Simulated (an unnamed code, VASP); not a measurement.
# MoSe2 in two plane-wave programs

Aim: how closely do two programs agree when they are given the same cell, functional and k mesh? The cell is taken from a series of runs on this material, whose earlier steps may have relaxed, scaled, displaced or heated it; both programs get it as it stands.

Calculated with the unnamed code; plane waves, with VASP 6.6.1 beside it; PBE with D3(BJ).

### Step 1. Set-up

It takes space group P6_3/mmc (No. 194, hexagonal). Conventional cell: a = 3.277 Å, b = 3.277 Å, c = 12.731 Å, α = 90.00°, β = 90.00°, γ = 120.00°. Se has 3 Mo at 2.53 Å nearest. Mo has 6 Se at 2.53 Å nearest. Farther neighbours and most contacts between anions are not listed.

Structure file:

```
Se Mo
1.0
     3.27672    0.00000    0.00000
    -1.63836    2.83772    0.00000
     0.00000    0.00000   12.73059
Se Mo
4 2
Direct
  0.33333 0.66667 0.61850
  0.66667 0.33333 0.11850
  0.33333 0.66667 0.88150
  0.66667 0.33333 0.38150
  0.33333 0.66667 0.25000
  0.66667 0.33333 0.75000
```

### Step 2. VASP: relaxation of cell and atoms, PBE with D3(BJ)

The relaxed volume is the usual yardstick between codes: in a stiff, nearly cubic crystal its relative difference is about their pressure difference at one cell divided by the bulk modulus.

Lines of VASP's logs that name or quote its potential files are left out.

File INCAR:

```
SYSTEM = MoSe2
PREC = Accurate
ENCUT = 500
EDIFF = 1E-07
NELM = 120
ISMEAR = 0
SIGMA = 0.01
LREAL = .FALSE.
ALGO = Normal
GGA = PE
IVDW = 12
NBANDS = 32
LASPH = .TRUE.
LORBIT = 11
LWAVE = .FALSE.
LCHARG = .FALSE.
ISIF = 3
IBRION = 2
NSW = 80
EDIFFG = -0.005
GGA_COMPAT = .FALSE.
NELMIN = 4
EFERMI = MIDGAP
KPAR = 2
```

File POSCAR:

```
MoSe2
1.0
    3.2767180000      0.0000000000      0.0000000000
   -1.6383590000      2.8377210000      0.0000000000
    0.0000000000      0.0000000000     12.7305870000
Se Mo
4 2
Direct
    0.3333333334      0.6666666668      0.6184997400
    0.6666666668      0.3333333334      0.1184997400
    0.3333333334      0.6666666668      0.8815002600
    0.6666666668      0.3333333334      0.3815002600
    0.3333333334      0.6666666668      0.2500000000
    0.6666666668      0.3333333334      0.7500000000
```

File KPOINTS:

```
Automatic mesh
0
Gamma
9 9 2
0 0 0
```

Potentials, in the order of the species: Se and Mo_sv (PBE family, release 64).

Run with:

```console
mpirun -np 2 vasp_std
```

Numbers of over 12 decimals in the logs are rounded to 6 here.

The program printed:

```text
[banner, memory and clock lines left out]
running    2 mpi-ranks, on    1 nodes
 distrk:  each k-point on    1 cores,    2 groups
 distr:  one band on    1 cores,    1 groups

 POSCAR found type information on POSCAR SeMo
 POSCAR found :  2 types and       6 ions
 LDA part: xc-table for (Slater+PW92), standard interpolation
 POSCAR, INCAR and KPOINTS ok, starting setup
 FFT: planning ... GRIDC
 FFT: planning ... GRID_SOFT
 FFT: planning ... GRID
 WAVECAR not read
 entering main loop
       N       E                     dE             d eps       ncg     rms          rms(c)
DAV:   1     0.432596787377E+03    0.43260E+03   -0.28483E+04  1728   0.148E+03
DAV:   2    -0.180568710345E+02   -0.45065E+03   -0.43857E+03  1872   0.374E+02
DAV:   3    -0.413055711110E+02   -0.23249E+02   -0.23010E+02  2000   0.732E+01
DAV:   4    -0.417298978982E+02   -0.42433E+00   -0.42328E+00  1800   0.973E+00
DAV:   5    -0.417388512019E+02   -0.89533E-02   -0.89478E-02  2088   0.123E+00    0.252E+01
DAV:   6    -0.405360448198E+02    0.12028E+01   -0.13875E+01  1680   0.199E+01    0.757E+00
DAV:   7    -0.401779050665E+02    0.35814E+00   -0.91909E+00  1688   0.140E+01    0.671E+00
DAV:   8    -0.398070102671E+02    0.37089E+00   -0.14071E+00  1872   0.627E+00    0.175E+00
DAV:   9    -0.398122398513E+02   -0.52296E-02   -0.13618E-01  1960   0.180E+00    0.101E+00
DAV:  10    -0.398073303141E+02    0.49095E-02   -0.30172E-02  1904   0.101E+00    0.131E-01
DAV:  11    -0.398075540913E+02   -0.22378E-03   -0.10011E-03  1896   0.171E-01    0.609E-02
DAV:  12    -0.398075331916E+02    0.20900E-04   -0.31506E-04  1952   0.100E-01    0.181E-02
DAV:  13    -0.398075482442E+02   -0.15053E-04   -0.37926E-05  1824   0.320E-02    0.151E-02
DAV:  14    -0.398075486723E+02   -0.42808E-06   -0.10053E-05  1992   0.163E-02    0.227E-03
DAV:  15    -0.398075486808E+02   -0.84765E-08   -0.31219E-07  1616   0.265E-03
   1 F= -.42683477E+02 E0= -.42683477E+02  d E =-.426835E+02
 curvature:   0.00 expect dE= 0.000E+00 dE for cont linesearch  0.000E+00
 trial: gam= 0.00000 g(F)=  0.276E-03 g(S)=  0.113E-02 ort = 0.000E+00 (trialstep = 0.100E+01)
 search vector abs. value=  0.141E-02
 bond charge predicted
       N       E                     dE             d eps       ncg     rms          rms(c)
DAV:   1    -0.398364069879E+02   -0.28858E-01   -0.34226E-01  1584   0.446E+00    0.120E+00
DAV:   2    -0.398273994566E+02    0.90075E-02   -0.10913E-01  1712   0.196E+00    0.401E-01
DAV:   3    -0.398227464222E+02    0.46530E-02   -0.33528E-02  1704   0.800E-01    0.217E-01
DAV:   4    -0.398219692692E+02    0.77715E-03   -0.37711E-03  1712   0.364E-01    0.505E-02
DAV:   5    -0.398219642195E+02    0.50497E-05   -0.43884E-04  1976   0.112E-01    0.663E-02
DAV:   6    -0.398219513185E+02    0.12901E-04   -0.89973E-05  1792   0.495E-02    0.136E-02
DAV:   7    -0.398219496640E+02    0.16546E-05   -0.13660E-05  1768   0.247E-02    0.593E-03
DAV:   8    -0.398219494942E+02    0.16979E-06   -0.95363E-07  1608   0.575E-03    0.110E-03
DAV:   9    -0.398219496283E+02   -0.13417E-06   -0.20022E-07  1248   0.283E-03    0.664E-04
DAV:  10    -0.398219496889E+02   -0.60581E-07   -0.22983E-08   944   0.107E-03
   2 F= -.42682802E+02 E0= -.42682802E+02  d E =0.675379E-03
 trial-energy change:    0.000675  1 .order    0.000651   -0.001410    0.002711
 step:   0.3341(harm=  0.3421)  dis= 0.00061  next Energy=   -42.683712 (dE=-0.235E-03)
 bond charge predicted
       N       E                     dE             d eps       ncg     rms          rms(c)
DAV:   1    -0.398191611771E+02    0.27885E-02   -0.15127E-01  1568   0.296E+00    0.813E-01
DAV:   2    -0.398150496214E+02    0.41116E-02   -0.45784E-02  1704   0.128E+00    0.259E-01
DAV:   3    -0.398131664376E+02    0.18832E-02   -0.14565E-02  1680   0.520E-01    0.143E-01
DAV:   4    -0.398128225741E+02    0.34386E-03   -0.16884E-03  1696   0.244E-01    0.352E-02
DAV:   5    -0.398128291463E+02   -0.65722E-05   -0.19393E-04  1928   0.755E-02    0.467E-02
DAV:   6    -0.398128340710E+02   -0.49247E-05   -0.44536E-05  1760   0.345E-02    0.102E-02
DAV:   7    -0.398128328210E+02    0.12500E-05   -0.74938E-06  1784   0.182E-02    0.414E-03
DAV:   8    -0.398128328742E+02   -0.53177E-07   -0.60130E-07  1560   0.466E-03
   3 F= -.42683713E+02 E0= -.42683713E+02  d E =-.235173E-03
 curvature:  -0.17 expect dE=-0.997E-06 dE for cont linesearch -0.201E-07
 trial: gam=-0.00499 g(F)=  0.654E-07 g(S)=  0.577E-05 ort = 0.129E-04 (trialstep = 0.867E+00)
 search vector abs. value=  0.574E-05
 reached required accuracy - stopping structural energy minimisation
```

Hardware: 2 MPI ranks of Intel Xeon Platinum 8375C at 2.90GHz (Ice Lake), shared host.

From OUTCAR (step 2):

```text
ion  position               nearest neighbor table
   1  0.333  0.667  0.618-   6 2.53   6 2.53   6 2.53
   2  0.667  0.333  0.118-   5 2.53   5 2.53   5 2.53
   3  0.333  0.667  0.882-   6 2.53   6 2.53   6 2.53
   4  0.667  0.333  0.382-   5 2.53   5 2.53   5 2.53
   5  0.333  0.667  0.250-   2 2.53   4 2.53   2 2.53   4 2.53   2 2.53   4 2.53
   6  0.667  0.333  0.750-   1 2.53   3 2.53   1 2.53   3 2.53   1 2.53   3 2.53

  LATTYP: Found a hexagonal cell.
 ALAT       =     3.2767180000
 C/A-ratio  =     3.8851640575

 Subroutine GETGRP returns: Found 24 space group operations
 (whereof 12 operations were pure point group operations)

The static configuration has the point symmetry D_3d.
 The point group associated with its full space group is D_6h.

 Found     24 irreducible k-points:

   k-points           NKPTS =     24   k-points in BZ     NKDIM =     24   number of bands    NBANDS=     32

   dimension x,y,z NGX =    24 NGY =   24 NGZ =   96
   dimension x,y,z NGXF=    48 NGYF=   48 NGZF=  192

   ENCUT  =  500.0 eV  36.75 Ry    6.06 a.u.   5.97  5.97 23.21*2*pi/ulx,y,z

   NELECT =      52.0000    total number of electrons

 k-points in reciprocal lattice and weights: Automatic mesh
   0.00000000  0.00000000  0.00000000       0.006
   0.11111111  0.00000000  0.00000000       0.037
   0.22222222  0.00000000  0.00000000       0.037
   0.33333333  0.00000000  0.00000000       0.037
   0.44444444  0.00000000  0.00000000       0.037
   0.11111111  0.11111111  0.00000000       0.037
   0.22222222  0.11111111  0.00000000       0.074
   0.33333333  0.11111111  0.00000000       0.074
   0.44444444  0.11111111  0.00000000       0.037
[...]
0.33333333  0.22222222  0.50000000       0.074
   0.33333333  0.33333333  0.50000000       0.012

 Edisp (eV)   -2.86085

 average (electrostatic) potential at core
       1 -51.8201       2 -51.8201       3 -51.8201       4 -51.8201       5 -75.2386
       6 -75.2386

 E-fermi :   7.1320

 k-point     1 :       0.0000    0.0000    0.0000
  band No.  band energies     occupation
    ...
     22       5.2325      2.00000
     23       5.2325      2.00000
     24       5.5185      2.00000
     25       6.0256      2.00000
     26       6.7079      2.00000
     27       9.1707      0.00000
     28       9.1707      0.00000
     29       9.2590      0.00000
     30       9.2590      0.00000
     31       9.3117      0.00000
    ...

 k-point     2 :       0.1111    0.0000    0.0000
  band No.  band energies     occupation
    ...
     22       4.9661      2.00000
     23       5.1898      2.00000
     24       5.5597      2.00000
     25       6.1411      2.00000
     26       6.3945      2.00000
     27       8.7815      0.00000
     28       8.8286      0.00000
     29       8.9357      0.00000
     30       9.0177      0.00000
     31       9.0346      0.00000
    ...

 k-point     3 :       0.2222    0.0000    0.0000
  band No.  band energies     occupation
    ...
     22       4.7807      2.00000
     23       4.8635      2.00000
     24       5.4749      2.00000
     25       5.5681      2.00000
     26       5.6423      2.00000
     27       7.9169      0.00000
     28       8.5329      0.00000
     29       8.6073      0.00000
     30       8.7503      0.00000
     31       8.8556      0.00000
    ...

 Edisp (eV)   -2.87088

  Total       0.01564     0.01564    -0.01510     0.00000     0.00000     0.00000
  in kB       0.21128     0.21128    -0.20407     0.00000     0.00000     0.00000
  external pressure =        0.07 kB  Pullay stress =        0.00 kB

  energy-cutoff  :      500.00
  volume of cell :      118.58
      direct lattice vectors                 reciprocal lattice vectors
     3.278414969  0.000000000  0.000000000     0.305025450  0.176106527  0.000000000
    -1.639207485  2.839190619  0.000000000     0.000000000  0.352213054  0.000000000
    -0.000000000 -0.000000000 12.739418416     0.000000000  0.000000000  0.078496519

 POSITION                                       TOTAL-FORCE (eV/Angst)
 -----------------------------------------------------------------------------------
     -0.00000      1.89279      7.87871         0.000000     -0.000000      0.000582
      1.63921      0.94640      1.50900        -0.000000     -0.000000      0.000582
     -0.00000      1.89279     11.23041         0.000000      0.000000     -0.000582
      1.63921      0.94640      4.86070         0.000000      0.000000     -0.000582
     -0.00000      1.89279      3.18485        -0.000000      0.000000      0.000000
      1.63921      0.94640      9.55456         0.000000     -0.000000     -0.000000
 -----------------------------------------------------------------------------------
    total drift:                               -0.000000     -0.000001      0.000000

  FREE ENERGIE OF THE ION-ELECTRON SYSTEM (eV)
  ---------------------------------------------------
  free  energy   TOTEN  =       -42.6837126060 eV

  energy  without entropy=      -42.6837126060  energy(sigma->0) =      -42.68371261

 reached required accuracy - stopping structural energy minimisation

 total charge
# of ion       s       p       d       tot
------------------------------------------
    1        1.481   2.329   0.066   3.875
    2        1.481   2.329   0.066   3.875
    3        1.481   2.329   0.066   3.875
    4        1.481   2.329   0.066   3.875
    5        2.274   6.186   3.955  12.415
    6        2.274   6.186   3.955  12.415
--------------------------------------------------
tot         10.471  21.689   8.171  40.331

[... 3 further parts left out ...]
```

This run has no spin polarisation, so a moment on Mo, if there is one, isn't seen.

[end of part 1 of 2]

[Lines on the potential files, build, host, timing and source positions are cut from VASP's logs without a mark.]

[Logs are printed without paths, hosts, clocks, repeated set-up lines and the standing remarks that a program may print on its own settings, such as how far it seeks lower states.]

[Hosts, paths, dates, database ids (printed as entryN), source tags and the programs' standing remarks are cut or masked in the printed files.]

[VASP runs that did not converge can be left out without a line of their own.]
